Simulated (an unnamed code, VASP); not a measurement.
**Cu2O (Cuprite) in two plane-wave programs**

Wanted: the spread between two codes on one cell, functional and k mesh. The cell is taken from a series of VASP runs on this material, whose earlier steps may have relaxed, scaled or displaced it; both programs get it as it stands.

Main program and level: unnamed code; plane waves, with VASP 6.6.1 beside it; band structure at HSE06.

### 1. The starting structure

Symmetry: Pn-3m, No. 224, cubic system. Conventional cell: a = 4.232 Å, b = 4.232 Å, c = 4.232 Å, α = 90.00°, β = 90.00°, γ = 90.00°. Cu has 2 O at 1.83 Å nearest. Nearest to O lie 4 Cu at 1.83 Å. Farther neighbours and most contacts between anions are not listed.

### 2. VASP: band structure, HSE06

Levels along a path test the potential and the projectors away from the mesh points.

Lines of VASP's logs that name or quote its potential files are left out.

The run reads the wave functions of an earlier VASP run, which isn't shown here.

Contents of INCAR:

```
SYSTEM = Cu2O
PREC = Accurate
ENCUT = 520
EDIFF = 1E-06
NELM = 100
ISMEAR = 0
SIGMA = 0.05
LREAL = .FALSE.
ALGO = Normal
LHFCALC = .TRUE.
AEXX = 0.25
GGA = PE
HFSCREEN = 0.2
LASPH = .TRUE.
NBANDS = 34
PRECFOCK = Fast
LORBIT = 11
LWAVE = .FALSE.
LCHARG = .FALSE.
KPAR = 2
```

Contents of POSCAR:

```
Cu2O
1.0
    4.2323836902      0.0000000000      0.0000000000
    0.0000000000      4.2323836902      0.0000000000
    0.0000000000      0.0000000000      4.2323836902
Cu O
4 2
Direct
    0.2500000000      0.2500000000      0.2500000000
    0.2500000000      0.7500000000      0.7500000000
    0.7500000000      0.7500000000      0.2500000000
    0.7500000000      0.2500000000      0.7500000000
    0.0000000000      0.0000000000      0.0000000000
    0.5000000000      0.5000000000      0.5000000000
```

Contents of KPOINTS:

```
Automatic mesh
0
Gamma
3 3 3
0 0 0
```

Contents of KPOINTS_OPT:

```
Line mode
6
Line-mode
Reciprocal
  0.00000000   0.00000000   0.00000000 GAMMA
  0.00000000   0.50000000   0.00000000 X

  0.00000000   0.50000000   0.00000000 X
  0.50000000   0.50000000   0.00000000 M

  0.50000000   0.50000000   0.00000000 M
  0.00000000   0.00000000   0.00000000 GAMMA

  0.00000000   0.00000000   0.00000000 GAMMA
  0.50000000   0.50000000   0.50000000 R

  0.50000000   0.50000000   0.50000000 R
  0.00000000   0.50000000   0.00000000 X

  0.50000000   0.50000000   0.00000000 M
  0.50000000   0.50000000   0.50000000 R
```

Potentials, in the order of the species: Cu and O (PBE family, release 64).

On the command line:

```console
$ mpirun -np 4 vasp_std
```

Numbers of over 12 decimals in the logs are rounded to 6 here.

Output:

```text
[banner, memory and clock lines left out]
running    4 mpi-ranks, on    1 nodes
 distrk:  each k-point on    2 cores,    2 groups
 distr:  one band on    1 cores,    2 groups

 POSCAR found type information on POSCAR CuO
 POSCAR found :  2 types and       6 ions
 LDA part: xc-table for (Slater+PW92), standard interpolation
 found WAVECAR, reading the header
 POSCAR, INCAR and KPOINTS ok, starting setup
 FFT: planning ... GRIDC
 FFT: planning ... GRID_SOFT
 FFT: planning ... GRID
 reading WAVECAR
 the WAVECAR file was read successfully
 initial charge from wavefunction
 entering main loop
       N       E                     dE             d eps       ncg     rms          rms(c)
DAV:   1    -0.321035411982E+02   -0.32104E+02   -0.37750E+00   368   0.430E+01    0.473E+00
DAV:   2    -0.315973766585E+02    0.50616E+00   -0.27671E+00   350   0.355E+01    0.698E-01
DAV:   3    -0.316645613889E+02   -0.67185E-01   -0.13015E-01   416   0.467E+00    0.706E-01
DAV:   4    -0.316582722653E+02    0.62891E-02   -0.62335E-02   370   0.521E+00    0.346E-01
DAV:   5    -0.316581620168E+02    0.11025E-03   -0.38487E-03   372   0.118E+00    0.186E-01
DAV:   6    -0.316580996837E+02    0.62333E-04   -0.18665E-03   412   0.693E-01    0.963E-02
DAV:   7    -0.316580467110E+02    0.52973E-04   -0.23288E-04   362   0.327E-01    0.559E-02
DAV:   8    -0.316580295239E+02    0.17187E-04   -0.73941E-05   412   0.106E-01    0.355E-02
DAV:   9    -0.316580269630E+02    0.25610E-05   -0.13736E-05   340   0.596E-02    0.224E-02
DAV:  10    -0.316580251215E+02    0.18415E-05   -0.12311E-06   170   0.192E-02    0.133E-02
DAV:  11    -0.316580249354E+02    0.18610E-06   -0.37380E-06   236   0.237E-02
   1 F= -.31658025E+02 E0= -.31658025E+02  d E =-.332676E-18
 Start KPOINTS_OPT (optional k-point list driver)
k-point batch [1-4\36]
       N       E                     dE             ncg
DAV:   1     0.236983340597E+04    0.86866E+03      272
DAV:   2     0.206766109472E+03   -0.21631E+04      272
DAV:   3    -0.151599220194E+03   -0.35837E+03      366
DAV:   4    -0.186578507883E+03   -0.34979E+02      394
DAV:   5    -0.187598152452E+03   -0.10196E+01      414
DAV:   6    -0.187612115164E+03   -0.13963E-01      416
DAV:   7    -0.187612488672E+03   -0.37351E-03      424
DAV:   8    -0.187612499115E+03   -0.10442E-04      280
DAV:   9    -0.187612499287E+03   -0.17282E-06      240
[...]
k-point batch [33-36\36]
       N       E                     dE             ncg
DAV:   1     0.237363679280E+04   -0.57475E+04      272
DAV:   2     0.158401451268E+03   -0.22152E+04      272
DAV:   3    -0.164079763706E+03   -0.32248E+03      352
DAV:   4    -0.195089999310E+03   -0.31010E+02      400
DAV:   5    -0.196042670399E+03   -0.95267E+00      404
DAV:   6    -0.196056248970E+03   -0.13579E-01      406
DAV:   7    -0.196056432793E+03   -0.18382E-03      342
DAV:   8    -0.196056439052E+03   -0.62592E-05      284
DAV:   9    -0.196056439280E+03   -0.22815E-06      228
```

OUTCAR, selected parts (step 2):

```text
ion  position               nearest neighbor table
   1  0.250  0.250  0.250-   5 1.83   6 1.83
   2  0.250  0.750  0.750-   5 1.83   6 1.83
   3  0.750  0.750  0.250-   5 1.83   6 1.83
   4  0.750  0.250  0.750-   5 1.83   6 1.83
   5  0.000  0.000  0.000-   1 1.83   2 1.83   3 1.83   4 1.83
   6  0.500  0.500  0.500-   1 1.83   2 1.83   3 1.83   4 1.83

  LATTYP: Found a simple cubic cell.
 ALAT       =     4.2323836902

 Subroutine GETGRP returns: Found 48 space group operations
 (whereof 24 operations were pure point group operations)

The static configuration has the point symmetry T_d .
 The point group associated with its full space group is O_h .

 Found      4 irreducible k-points:

   k-points           NKPTS =      4   k-points in BZ     NKDIM =     27   number of bands    NBANDS=     34

   dimension x,y,z NGX =    32 NGY =   32 NGZ =   32
   dimension x,y,z NGXF=    64 NGYF=   64 NGZF=   64

   ENCUT  =  520.0 eV  38.22 Ry    6.18 a.u.   7.87  7.87  7.87*2*pi/ulx,y,z

   NELECT =      56.0000    total number of electrons

 k-points in reciprocal lattice and weights: Automatic mesh
   0.00000000  0.00000000  0.00000000       0.037
   0.33333333  0.00000000  0.00000000       0.222
   0.33333333  0.33333333  0.00000000       0.444
   0.33333333  0.33333333  0.33333333       0.296

  exchange ACFDT corr.  =         0.00000000  see jH, gK, PRB 81, 115126

 average (electrostatic) potential at core
       1 -58.1786       2 -58.1786       3 -58.1786       4 -58.1786       5 -65.5115
       6 -65.5115

 E-fermi :   4.2819

 k-point     1 :       0.0000    0.0000    0.0000
  band No.  band energies     occupation
    ...
     24       1.6620      2.00000
     25       1.6620      2.00000
     26       3.9787      2.00000
     27       3.9787      2.00000
     28       3.9787      2.00000
     29       6.0890      0.00000
     30       6.4403      0.00000
     31       6.4403      0.00000
     32      14.2189      0.00000
     33      14.2189      0.00000
    ...

 k-point     2 :       0.3333    0.0000    0.0000
  band No.  band energies     occupation
    ...
     24       1.8892      2.00000
     25       1.9713      2.00000
     26       1.9713      2.00000
     27       3.7574      2.00000
     28       3.7574      2.00000
     29       7.0486      0.00000
     30       8.0248      0.00000
     31       8.2530      0.00000
     32      11.5931      0.00000
     33      13.5870      0.00000
    ...

 k-point     3 :       0.3333    0.3333    0.0000
  band No.  band energies     occupation
    ...
     24       1.9773      2.00000
     25       2.1038      2.00000
     26       2.1260      2.00000
     27       3.2441      2.00000
     28       3.5493      2.00000
     29       7.4363      0.00000
     30       7.8816      0.00000
     31       9.1862      0.00000
     32       9.9960      0.00000
     33      12.4336      0.00000
    ...

  energy-cutoff  :      520.00
  volume of cell :       75.81
      direct lattice vectors                 reciprocal lattice vectors
     4.232383690  0.000000000  0.000000000     0.236273475  0.000000000  0.000000000
     0.000000000  4.232383690  0.000000000     0.000000000  0.236273475  0.000000000
     0.000000000  0.000000000  4.232383690     0.000000000  0.000000000  0.236273475

 POSITION                                       TOTAL-FORCE (eV/Angst)
 -----------------------------------------------------------------------------------
      1.05810      1.05810      1.05810        -0.000000      0.000000     -0.000000
      1.05810      3.17429      3.17429         0.000000     -0.000000      0.000000
      3.17429      3.17429      1.05810         0.000000     -0.000000      0.000000
      3.17429      1.05810      3.17429        -0.000000     -0.000000      0.000000
      0.00000      0.00000      0.00000         0.000000     -0.000000     -0.000000
      2.11619      2.11619      2.11619         0.000000      0.000000     -0.000000
 -----------------------------------------------------------------------------------
    total drift:                               -0.000029      0.000046     -0.000015

  FREE ENERGIE OF THE ION-ELECTRON SYSTEM (eV)
  ---------------------------------------------------
  free  energy   TOTEN  =       -31.6580249354 eV

  energy  without entropy=      -31.6580249354  energy(sigma->0) =      -31.65802494

 total charge
# of ion       s       p       d       tot
------------------------------------------
    1        0.427   0.330   9.313  10.071
    2        0.427   0.330   9.313  10.071
    3        0.427   0.330   9.313  10.071
    4        0.427   0.330   9.313  10.071
    5        1.544   3.535   0.000   5.079
    6        1.544   3.535   0.000   5.079
--------------------------------------------------
tot          4.795   8.391  37.254  50.441

[... 1 further part left out ...]
```

This run has no spin polarisation, so a moment on Cu, if there is one, isn't seen. The k-mesh is coarse for exact exchange; levels may shift by about 0.1 eV on a finer one.

(Part 1 of 2 ends here.)

[Lines on the potential files, build, host, timing and source positions are cut from VASP's logs without a mark.]

[Logs are printed without paths, hosts, clocks, repeated set-up lines and the standing remarks that a program may print on its own settings, such as how far it seeks lower states.]

[Hosts, paths, dates, database ids (printed as entryN), source tags and the programs' standing remarks are cut or masked in the printed files.]
